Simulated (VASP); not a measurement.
# Sr3SbP (P1) in VASP: single point with r2SCAN

Aim: the single point of Sr3SbP with r2SCAN.

All numbers are computed with VASP 6.6.1; they aren't measurements. Logs are shortened: lines on timing, memory, paths and dates and some standing lists are left out, and cuts for length are marked.

### 1 The cell of the first run

The typed cell holds 5 atoms: a = 5.614 Å, b = 5.745 Å, c = 5.771 Å, α = 90.48°, β = 88.30°, γ = 89.61°.

### 2 Single point, r2SCAN

File POSCAR:

```
Sr3SbP
1.0
    5.6131842435      0.0194623295      0.0845103830
    0.0194623295      5.7448930292     -0.0242202330
    0.0845103830     -0.0242202330      5.7705957248
Sr Sb P
3 1 1
Direct
    0.9974900000      0.5002000000      0.4971700000
    0.5063500000      0.0042600000      0.4988000000
    0.4972300000      0.4975700000      0.0146600000
    0.9825500000      0.9908900000      0.9986300000
    0.5131100000      0.4900200000      0.4986000000
```

File INCAR.step1:

```
ALGO     = Normal         # electronic algorithm
EDIFF    = 1E-4           # SCF threshold, eV
ENCUT    = 520            # plane-wave cutoff, eV
GGA      = PE             # functional
ISMEAR   = 0              # smearing method
LASPH    = T              # aspherical terms in the spheres
LCHARG   = F              # write CHGCAR
LREAL    = F              # projectors in reciprocal space
LWAVE    = T              # write WAVECAR
NBANDS   = 28             # bands
NELM     = 80             # most SCF steps
PREC     = Accurate       # precision mode
SIGMA    = 0.01           # smearing width, eV
```

File INCAR.step2:

```
ALGO     = Normal         # electronic algorithm
EDIFF    = 1E-7           # SCF threshold, eV
ENCUT    = 520            # plane-wave cutoff, eV
ISIF     = 2              # what is computed and relaxed
ISMEAR   = 0              # smearing method
ISTART   = 1            
LASPH    = T              # aspherical terms in the spheres
LCHARG   = T              # write CHGCAR
LELF     = T              # ELF
LMIXTAU  = T            
LREAL    = F              # projectors in reciprocal space
LVHAR    = T            
LWAVE    = F              # write WAVECAR
METAGGA  = R2SCAN         # meta-GGA
NBANDS   = 28             # bands
NELM     = 80             # most SCF steps
PREC     = Accurate       # precision mode
SIGMA    = 0.01           # smearing width, eV
```

File KPOINTS:

```
k-points
0
Gamma
  4 4 4
```

Potentials or basis: VASP PAW PBE potentials, release 64 (Sr_sv, Sb, P).

Run with:

```sh
$ cat potpaw_PBE.64/Sr_sv/POTCAR potpaw_PBE.64/Sb/POTCAR potpaw_PBE.64/P/POTCAR > POTCAR
$ cp INCAR.step1 INCAR
$ mpirun -np 1 vasp_std > vasp.out
$ cp INCAR.step2 INCAR
$ mpirun -np 1 vasp_std > vasp.out
```

OUTCAR:

```text
EDIFF = 1E-7
   ENCUT = 520
   ISIF = 2
   ISMEAR = 0
   ISTART = 1
   LASPH = T
   LREAL = F
   METAGGA = R2SCAN
   NELM = 80
   PREC = Accurate

 ion  position               nearest neighbor table
   1  0.997  0.500  0.497-   5 2.72   5 2.90   3 3.89   2 3.98   2 3.98   3 4.01   2 4.02   4 4.02
                             3 4.04   4 4.05   2 4.08   4 4.09   4 4.13   3 4.16
   2  0.506  0.004  0.499-   5 2.79   5 2.95   4 3.88   1 3.98   1 3.98   4 3.99   3 4.00   3 4.02
                             1 4.02   4 4.06   1 4.08   3 4.09   3 4.18   4 4.18
   3  0.497  0.498  0.015-   5 2.80   5 2.98   1 3.89   4 3.94   4 3.97   2 4.00   1 4.01   2 4.02
                             4 4.04   1 4.04   2 4.09   4 4.12   1 4.16   2 4.18
   4  0.983  0.991  0.999-   2 3.88   3 3.94   3 3.97   2 3.99   1 4.02   3 4.04   1 4.05   2 4.06
                             1 4.09   3 4.12   1 4.13   2 4.18
   5  0.513  0.490  0.499-   1 2.72   2 2.79   3 2.80   1 2.90   2 2.95   3 2.98

  LATTYP: Found a triclinic cell.
 ALAT       =     8.0051298487
 B/A-ratio  =     0.7176619442
 C/A-ratio  =     1.0205735003
 COS(alpha) =     0.0012411785
 COS(beta)  =     0.4974761827
 COS(gamma) =     0.7128997965

  Lattice vectors:

 A1 = (  -5.5937219140,   5.7254306997,  -0.1087306160)
 A2 = (   0.0194623295,   5.7448930292,  -0.0242202330)
 A3 = (  -5.6976946265,   0.0047579035,  -5.8551061078)

Analysis of symmetry for initial positions (statically):
=====================================================================
 Subroutine PRICEL returns:
 Original cell was already a primitive cell.

 Routine SETGRP: Setting up the symmetry group for a
 triclinic supercell.

 Subroutine GETGRP returns: Found  1 space group operations
 (whereof  1 operations were pure point group operations)
 out of a pool of  2 trial point group operations.

The static configuration has the point symmetry C_1 .

Analysis of symmetry for dynamics (positions and initial velocities):
=====================================================================
 Subroutine PRICEL returns:
 Original cell was already a primitive cell.

 Routine SETGRP: Setting up the symmetry group for a
 triclinic supercell.

 Subroutine GETGRP returns: Found  1 space group operations
 (whereof  1 operations were pure point group operations)
 out of a pool of  2 trial point group operations.

The dynamic configuration has the point symmetry C_1 .

 Subroutine INISYM returns: Found  1 space group operations
 (whereof  1 operations are pure point group operations),
 and found     1 'primitive' translations

----------------------------------------------------------------------------------------

                                     Primitive cell

  volume of cell :     186.0386

  direct lattice vectors                    reciprocal lattice vectors
     5.613184244  0.019462330  0.084510383     0.178193460 -0.000614690 -0.002612223
     0.019462330  5.744893029 -0.024220233    -0.000614690  0.174072846  0.000739617
     0.084510383 -0.024220233  5.770595725    -0.002612223  0.000739617  0.173333694

  length of vectors
     5.613854125  5.744977051  5.771265342     0.178213666  0.174075502  0.173354954

  position of ions in fractional coordinates (direct lattice)
     0.997490000  0.500200000  0.497170000
     0.506350000  0.004260000  0.498800000
     0.497230000  0.497570000  0.014660000
     0.982550000  0.990890000  0.998630000
     0.513110000  0.490020000  0.498600000

  ion indices of the primitive-cell ions
   primitive index   ion index
                 1           1
                 2           2
                 3           3
                 4           4
                 5           5

----------------------------------------------------------------------------------------

 KPOINTS: k-points

Automatic generation of k-mesh.
 Grid dimensions read from file:
 generate k-points for:    4    4    4

 Generating k-lattice:

  Cartesian coordinates                     Fractional coordinates (reciprocal lattice)
     0.044548365 -0.000153673 -0.000653056     0.250000000 -0.000000000 -0.000000000
    -0.000153673  0.043518211  0.000184904     0.000000000  0.250000000 -0.000000000
    -0.000653056  0.000184904  0.043333424     0.000000000  0.000000000  0.250000000

  Length of vectors
     0.044553417  0.043518876  0.043338739

  Shift w.r.t. Gamma in fractional coordinates (k-lattice)
     0.000000000  0.000000000  0.000000000

 Subroutine IBZKPT returns following result:
 ===========================================

 Found     36 irreducible k-points:

 Following reciprocal coordinates:
            Coordinates               Weight
  0.000000  0.000000  0.000000      1.000000
  0.250000  0.000000  0.000000      2.000000
  0.500000  0.000000  0.000000      1.000000
  0.000000  0.250000 -0.000000      2.000000
  0.250000  0.250000  0.000000      2.000000
  0.500000  0.250000  0.000000      2.000000
[... 16 lines left out ...]
  0.000000 -0.250000  0.250000      2.000000
  0.250000 -0.250000  0.250000      2.000000
 [... further k-points ...]
   k-points           NKPTS =     36   k-points in BZ     NKDIM =     36   number of bands    NBANDS=     28
   number of dos      NEDOS =    301   number of ions     NIONS =      5
   total plane-waves  NPLWV =  96768
   dimension x,y,z NGX =    42 NGY =   48 NGZ =   48
   dimension x,y,z NGXF=    84 NGYF=   96 NGZF=   96
   ions per type =               3   1   1
   NGX,Y,Z   is equivalent  to a cutoff of  12.44, 13.89, 13.83 a.u.
   NGXF,Y,Z  is equivalent  to a cutoff of  24.88, 27.78, 27.65 a.u.
 SYSTEM =  unknown system
   PREC   = accura    normal or accurate (medium, high low for compatibility)
   ISTART =      1    job   : 0-new  1-cont  2-samecut
   ICHARG =      0    charge: 1-file 2-atom 10-const
   ISPIN  =      1    spin polarized calculation?
   LNONCOLLINEAR =      F non collinear calculations
   LSORBIT =      F    spin-orbit coupling
   LASPH  =      T    aspherical Exc in radial PAW
   ENCUT  =  520.0 eV  38.22 Ry    6.18 a.u.  10.44 10.68 10.73*2*pi/ulx,y,z
   NELM   =     80;   NELMIN=  2; NELMDL=  0     # of ELM steps
   EDIFF  = 0.1E-06   stopping-criterion for ELM
   LREAL  =      F    real-space projection
   EDIFFG = 0.1E-05   stopping-criterion for IOM
   NSW    =      0    number of steps for IOM
   IBRION =     -1    ionic relax: 0-MD 1-quasi-New 2-CG
   NFREE  =      0    steps in history (QN), initial steepest desc. (CG)
   ISIF   =      2    stress and relaxation
   ISYM   =      2    0-nonsym 1-usesym 2-fastsym
   POTIM  = 0.5000    time-step for ionic-motion
   TEBEG  =    0.0;   TEEND  =   0.0 temperature during run
   PSTRESS=    0.0 pullay stress
   NELECT =      40.0000    total number of electrons
   NUPDOWN=      -1.0000    fix difference up-down
   EMIN   =  10.00;   EMAX   =-10.00  energy-range for DOS
   EFERMI =   0.00;   METHOD = LEGACY
   ISMEAR =     0;   SIGMA  =   0.01  broadening in eV -4-tet -1-fermi 0-gaus
   EFERMI_NEDOS =   21; number of points for ismear=-14 and -15
   IALGO  =     38    algorithm
   IMIX   =      4    mixing-type and parameters
     AMIX     =   0.40;   BMIX     =  1.00
     AMIX_MAG =   1.60;   BMIX_MAG =  1.00
  volume/ion in A,a.u.               =      37.21       251.09
  Fermi-wavevector in a.u.,A,eV,Ry     =   0.980755  1.853358 13.087172  0.961880
  Thomas-Fermi vector in A             =   2.111709
   LORBIT       =      0    0 simple, 1 ext, 2 COOP (PROOUT), +10 PAW based schemes
   METAGGA = R2SCAN    functional components
   LHFCALC =     F    Hartree Fock is set to
   AEXX    =    0.0000 exact exchange contribution
   IVDW    =     0    specifies the selected vdW correction
   LEPSILON=     F    determine dielectric tensor
   LRPA    =     F    only Hartree local field effects (RPA)
 non-spin polarized calculation
 Gauss-broadening in eV      SIGMA  =   0.01
  energy-cutoff  :      520.00
  volume of cell :      186.04
 maximum number of plane-waves:      5038
 NGX is ok and might be reduce to    42
   NGX = 21   NGY = 21   NGZ = 21

 number of electron      40.0000000 magnetization

 Free energy of the ion-electron system (eV)
  ---------------------------------------------------
  ext. energy  EPLUGINS =         0.00000000
  ---------------------------------------------------
  free energy    TOTEN  =       -85.43340597 eV

  energy without entropy =      -85.43340597  energy(sigma->0) =      -85.43340597

 E-fermi :   2.6498     XC(G=0):  -8.5954

 val. band max:        2.5822094204   @ k =   0.0000   0.0000   0.0000
 cond. band min:       3.4242392746   @ k =   0.0000   0.0000   0.0000
 fundamental gap:      0.8420298542
 Fermi energy:         2.6497910514

 k-point     1 :       0.0000    0.0000    0.0000
  band No.  band energies     occupation
      1     -34.3354      2.00000
      2     -34.3006      2.00000
      3     -34.2243      2.00000
      4     -15.8906      2.00000
      5     -15.8634      2.00000
      6     -15.8407      2.00000
[... 20 lines left out ...]
     27       6.8116      0.00000
     28       6.9249      0.00000

 k-point     2 :       0.2500    0.0000    0.0000
  band No.  band energies     occupation
      1     -34.3343      2.00000
      2     -34.3002      2.00000
      3     -34.2256      2.00000
      4     -15.8674      2.00000
      5     -15.8470      2.00000
      6     -15.8260      2.00000
[... 20 lines left out ...]
     27       6.5115      0.00000
     28       7.1175      0.00000

 k-point     3 :       0.5000    0.0000    0.0000
  band No.  band energies     occupation
      1     -34.3331      2.00000
      2     -34.2998      2.00000
      3     -34.2270      2.00000
      4     -15.8313      2.00000
      5     -15.8285      2.00000
      6     -15.8088      2.00000
[... 616 lines left out ...]
      3     -34.2257      2.00000
      4     -15.8745      2.00000
      5     -15.8412      2.00000
      6     -15.7974      2.00000
[... 20 lines left out ...]
     27       6.5905      0.00000
     28       6.7337      0.00000

 k-point    24 :       0.2500   -0.2500    0.2500
  band No.  band energies     occupation
      1     -34.3312      2.00000
      2     -34.3024      2.00000
      3     -34.2262      2.00000
      4     -15.9242      2.00000
      5     -15.8364      2.00000
      6     -15.8060      2.00000
[... 20 lines left out ...]
     27       6.5673      0.00000
     28       6.7494      0.00000

 [... further k-points ...]

------------------------ aborting loop because EDIFF is reached ----------------------------------------

  FORCE on cell =-STRESS in cart. coord.  units (eV):
  Direction    XX          YY          ZZ          XY          YZ          ZX
  --------------------------------------------------------------------------------------
  -------------------------------------------------------------------------------------
  Total        2.5647198      0.0469170     -0.4178431     -0.0492797      0.1324159     -0.5239216
  in kB       22.0875406      0.4040527     -3.5984934     -0.4244000      1.1403747     -4.5120481
  external PRESSURE =       6.2977000 kB  Pullay stress =       0.0000000 kB

 VOLUME and BASIS-vectors are now :
 -----------------------------------------------------------------------------
  energy-cutoff  :      520.00
  volume of cell :      186.04
      direct lattice vectors                 reciprocal lattice vectors
     5.613184244  0.019462330  0.084510383     0.178193460 -0.000614690 -0.002612223
     0.019462330  5.744893029 -0.024220233    -0.000614690  0.174072846  0.000739617
     0.084510383 -0.024220233  5.770595725    -0.002612223  0.000739617  0.173333694

 POSITION                                       TOTAL-FORCE (eV/Angst)
 -----------------------------------------------------------------------------------
      5.65085      2.88097      2.94115         0.716175      0.096814      0.137402
      2.88447      0.02225      2.92106         0.009540     -0.612795      0.115030
      2.80197      2.86781      0.11457         0.040503      0.064514     -0.807425
      5.61891      5.68749      5.82173         0.077248     -0.023817      0.039855
      2.93185      2.81302      2.90871        -0.843466      0.475285      0.515138
 -----------------------------------------------------------------------------------
    total drift:                                0.004647      0.001314      0.001706

  FREE ENERGIE OF THE ION-ELECTRON SYSTEM (eV)
  ---------------------------------------------------
  free  energy   TOTEN  =       -85.4334059669 eV

  energy  without entropy=      -85.4334059669  energy(sigma->0) =      -85.43340597
```

Run time: 10 min. Hardware: 1 thread of Intel Xeon Platinum 8375C at 2.90GHz (Ice Lake), shared host; peak memory 0.44 GiB.

Results:

```yaml
Free_energy: -85.4334 eV
Pressure: 0.6 GPa
Largest_force: 1.097 eV/Å
Band_gap_on_the_k_mesh: 0.84 eV
```

Forces on the atoms (eV/Å):
```
Sr   0.716  0.097  0.137
Sr   0.010 -0.613  0.115
Sr   0.041  0.065 -0.807
Sb   0.077 -0.024  0.040
P   -0.843  0.475  0.515
```

Caveat: the PAW data sets were made with another functional, which shifts forces and pressure a little; spin-orbit coupling is left out, which moves the levels of the heavy elements.
